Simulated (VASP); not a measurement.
# AgCl (Chlorargyrite) (Fm-3m) in VASP: phonons with PBE+D3(BJ)

Aim: the phonons of AgCl (Chlorargyrite) with PBE+D3(BJ).

Program: VASP 6.6.1. These are calculated values, not measurements. Logs are shortened: lines on timing, memory, paths and dates and some standing lists are left out, and cuts for length are marked.

### 1 The cell of the first run

It takes space group Fm-3m (No. 225, cubic). The conventional cell has a = 5.510 Å, b = 5.510 Å, c = 5.510 Å, α = 90.00°, β = 90.00°, γ = 90.00°. Within 3.6 Å of Ag (site symmetry m-3m) lie 6 Cl at 2.76 Å. Cl (site symmetry m-3m) has 6 Ag at 2.76 Å within 3.6 Å.

### 2 Phonons, PBE+D3(BJ)

INCAR reads:

```
PREC = Accurate ; ENCUT = 520
EDIFF = 1E-8 ; ISMEAR = 0
SIGMA = 0.01 ; LREAL = F
LASPH = T ; NELM = 80
ALGO = Normal ; ISIF = 2
LWAVE = F ; LCHARG = F
GGA = PE ; IVDW = 12
IBRION = 6 ; NFREE = 2
POTIM = 0.015 ; NSW = 1
```

KPOINTS reads:

```
regular mesh
0
Gamma
  8 8 8
```

POSCAR reads:

```
AgCl
1.0
    0.0000000000      2.7552475225      2.7552475225
    2.7552475225      0.0000000000      2.7552475225
    2.7552475225      2.7552475225      0.0000000000
Ag Cl
1 1
Direct
    0.0000000000      0.0000000000      0.0000000000
    0.5000000000      0.5000000000      0.5000000000
```

Potentials or basis: VASP PAW PBE potentials, release 64 (Ag, Cl).

Launch:

```sh
cat potpaw_PBE.64/Ag/POTCAR potpaw_PBE.64/Cl/POTCAR > POTCAR
mpirun -np 1 vasp_std > vasp.out
```

OUTCAR:

```text
PREC = Accurate
   ENCUT = 520
   EDIFF = 1E-8
   ISMEAR = 0
   LREAL = F
   LASPH = T
   NELM = 80
   ISIF = 2
   GGA = PE
   IVDW = 12
   IBRION = 6
   NFREE = 2
   POTIM = 0.015
   NSW = 1
 IVDW          = 12

 ion  position               nearest neighbor table
   1  0.000  0.000  0.000-   2 2.76   2 2.76   2 2.76   2 2.76   2 2.76   2 2.76
   2  0.500  0.500  0.500-   1 2.76   1 2.76   1 2.76   1 2.76   1 2.76   1 2.76

  LATTYP: Found a face centered cubic cell.
 ALAT       =     5.5104950450

  Lattice vectors:

 A1 = (   0.0000000000,   2.7552475225,   2.7552475225)
 A2 = (   2.7552475225,   0.0000000000,   2.7552475225)
 A3 = (   2.7552475225,   2.7552475225,   0.0000000000)

Analysis of symmetry for initial positions (statically):
=====================================================================
 Subroutine PRICEL returns:
 Original cell was already a primitive cell.

 Routine SETGRP: Setting up the symmetry group for a
 face centered cubic supercell.

 Subroutine GETGRP returns: Found 48 space group operations
 (whereof 48 operations were pure point group operations)
 out of a pool of 48 trial point group operations.

The static configuration has the point symmetry O_h .

Analysis of symmetry for dynamics (positions and initial velocities):
=====================================================================
 Subroutine PRICEL returns:
 Original cell was already a primitive cell.

 Routine SETGRP: Setting up the symmetry group for a
 face centered cubic supercell.

 Subroutine GETGRP returns: Found 48 space group operations
 (whereof 48 operations were pure point group operations)
 out of a pool of 48 trial point group operations.

The dynamic configuration has the point symmetry O_h .

 Subroutine INISYM returns: Found 48 space group operations
 (whereof 48 operations are pure point group operations),
 and found     1 'primitive' translations

----------------------------------------------------------------------------------------

                                     Primitive cell

  volume of cell :      41.8323

  direct lattice vectors                    reciprocal lattice vectors
     0.000000000  2.755247522  2.755247522    -0.181471899  0.181471899  0.181471899
     2.755247522  0.000000000  2.755247522     0.181471899 -0.181471899  0.181471899
     2.755247522  2.755247522  0.000000000     0.181471899  0.181471899 -0.181471899

  length of vectors
     3.896508414  3.896508414  3.896508414     0.314318549  0.314318549  0.314318549

  position of ions in fractional coordinates (direct lattice)
[... 131 lines left out ...]
------------------------ aborting loop because EDIFF is reached ----------------------------------------

 Edisp (eV)   -0.67607

 E8    (eV) :    -0.2714
[... 151 lines left out ...]
--------------------------------------- Ionic step        5  -------------------------------------------

 number of electron      18.0000004 magnetization

 Free energy of the ion-electron system (eV)
  ---------------------------------------------------
  ext. energy  EPLUGINS =         0.00000000
  ---------------------------------------------------
  free energy    TOTEN  =        -5.38374706 eV

  energy without entropy =       -5.38374706  energy(sigma->0) =       -5.38374706

 E-fermi :   4.1311     XC(G=0): -10.0675

 val. band max:        4.0662341507   @ k =   0.5000   0.0000   0.0000
 cond. band min:       4.9715921209   @ k =   0.0000   0.0000   0.0000
 fundamental gap:      0.9053579702
 Fermi energy:         4.1310526523

 k-point     1 :       0.0000    0.0000    0.0000
  band No.  band energies     occupation
      1     -11.2144      2.00000
      2       1.5388      2.00000
      3       1.5388      2.00000
      4       1.5476      2.00000
      5       1.5570      2.00000
      6       1.5897      2.00000
      7       1.6714      2.00000
      8       1.6714      2.00000
      9       1.6952      2.00000
     10       4.9716      0.00000
     11      14.9117      0.00000
     12      14.9118      0.00000
     13      14.9118      0.00000
[... 354 lines left out ...]
  band No.  band energies     occupation
      1     -10.7226      2.00000
      2      -0.9109      2.00000
      3      -0.1511      2.00000
      4      -0.1011      2.00000
      5       1.8642      2.00000
      6       1.9341      2.00000
      7       2.1903      2.00000
      8       3.0503      2.00000
      9       3.5631      2.00000
     10       9.0729      0.00000
     11       9.7251      0.00000
     12      12.1809      0.00000
     13      12.6012      0.00000

 [... further k-points ...]

------------------------ aborting loop because EDIFF is reached ----------------------------------------

 Edisp (eV)   -0.67607

 E8    (eV) :    -0.2714
[... 25 lines left out ...]
  FREE ENERGIE OF THE ION-ELECTRON SYSTEM (eV)
  ---------------------------------------------------
  free  energy   TOTEN  =        -6.0598160451 eV

  energy  without entropy=       -6.0598160451  energy(sigma->0) =       -6.05981605

 INTERNAL STRAIN TENSORS FROM DISPLACED ATOMS
 ============================================

 INTERNAL STRAIN TENSOR FOR ION    1 for displacements in x,y,z  (eV/Angst):
          X           Y           Z          XY          YZ          ZX
  --------------------------------------------------------------------------------
  x     0.00000     0.00000     0.00000     0.00000     0.00000     0.00000
  y     0.00000     0.00000     0.00000     0.00000     0.00000     0.00000
  z     0.00000     0.00000     0.00000     0.00000     0.00000     0.00000

 INTERNAL STRAIN TENSOR FOR ION    2 for displacements in x,y,z  (eV/Angst):
          X           Y           Z          XY          YZ          ZX
  --------------------------------------------------------------------------------
  x     0.00000     0.00000     0.00000     0.00000     0.00000     0.00000
  y     0.00000     0.00000     0.00000     0.00000     0.00000     0.00000
  z     0.00000     0.00000     0.00000     0.00000     0.00000     0.00000

 Eigenvectors and eigenvalues of the dynamical matrix
 ----------------------------------------------------

   1 f  =    3.459096 THz    21.734140 2PiTHz  115.383018 cm-1    14.305665 meV
             X         Y         Z           dx          dy          dz
      0.000000  0.000000  0.000000    -0.498317    0.000000    0.000000
      2.755248  2.755248  2.755248     0.866995    0.000000    0.000000
[... 21 lines left out ...]
   6 f/i=    0.003813 THz     0.023957 2PiTHz    0.127181 cm-1     0.015768 meV
             X         Y         Z           dx          dy          dz
      0.000000  0.000000  0.000000    -0.866995    0.000000    0.000000
      2.755248  2.755248  2.755248    -0.498317    0.000000    0.000000

 ELASTIC MODULI CONTR FROM IONIC RELAXATION (kBar)
 Direction    XX          YY          ZZ          XY          YZ          ZX
 --------------------------------------------------------------------------------
 XX           0.0000      0.0000      0.0000      0.0000      0.0000      0.0000
 YY           0.0000      0.0000      0.0000      0.0000      0.0000      0.0000
 ZZ           0.0000      0.0000      0.0000      0.0000      0.0000      0.0000
 XY           0.0000      0.0000      0.0000      0.0000      0.0000      0.0000
 YZ           0.0000      0.0000      0.0000      0.0000      0.0000      0.0000
 ZX           0.0000      0.0000      0.0000      0.0000      0.0000      0.0000
 --------------------------------------------------------------------------------
```

Wall time 77 s (1 thread of AMD EPYC 7R13 (Zen 3), shared host); peak memory 0.19 GiB.

Results:

```
Highest phonon frequency at Γ, LO-TO splitting left out : 115 cm⁻¹
Dispersion energy per atom                              : -0.338 eV
```

Phonon frequencies in cm⁻¹ (negative: imaginary):
| q point | frequencies |
| --- | --- |
| (0.000, 0.000, 0.000) | 0 0 0 115 115 115 |
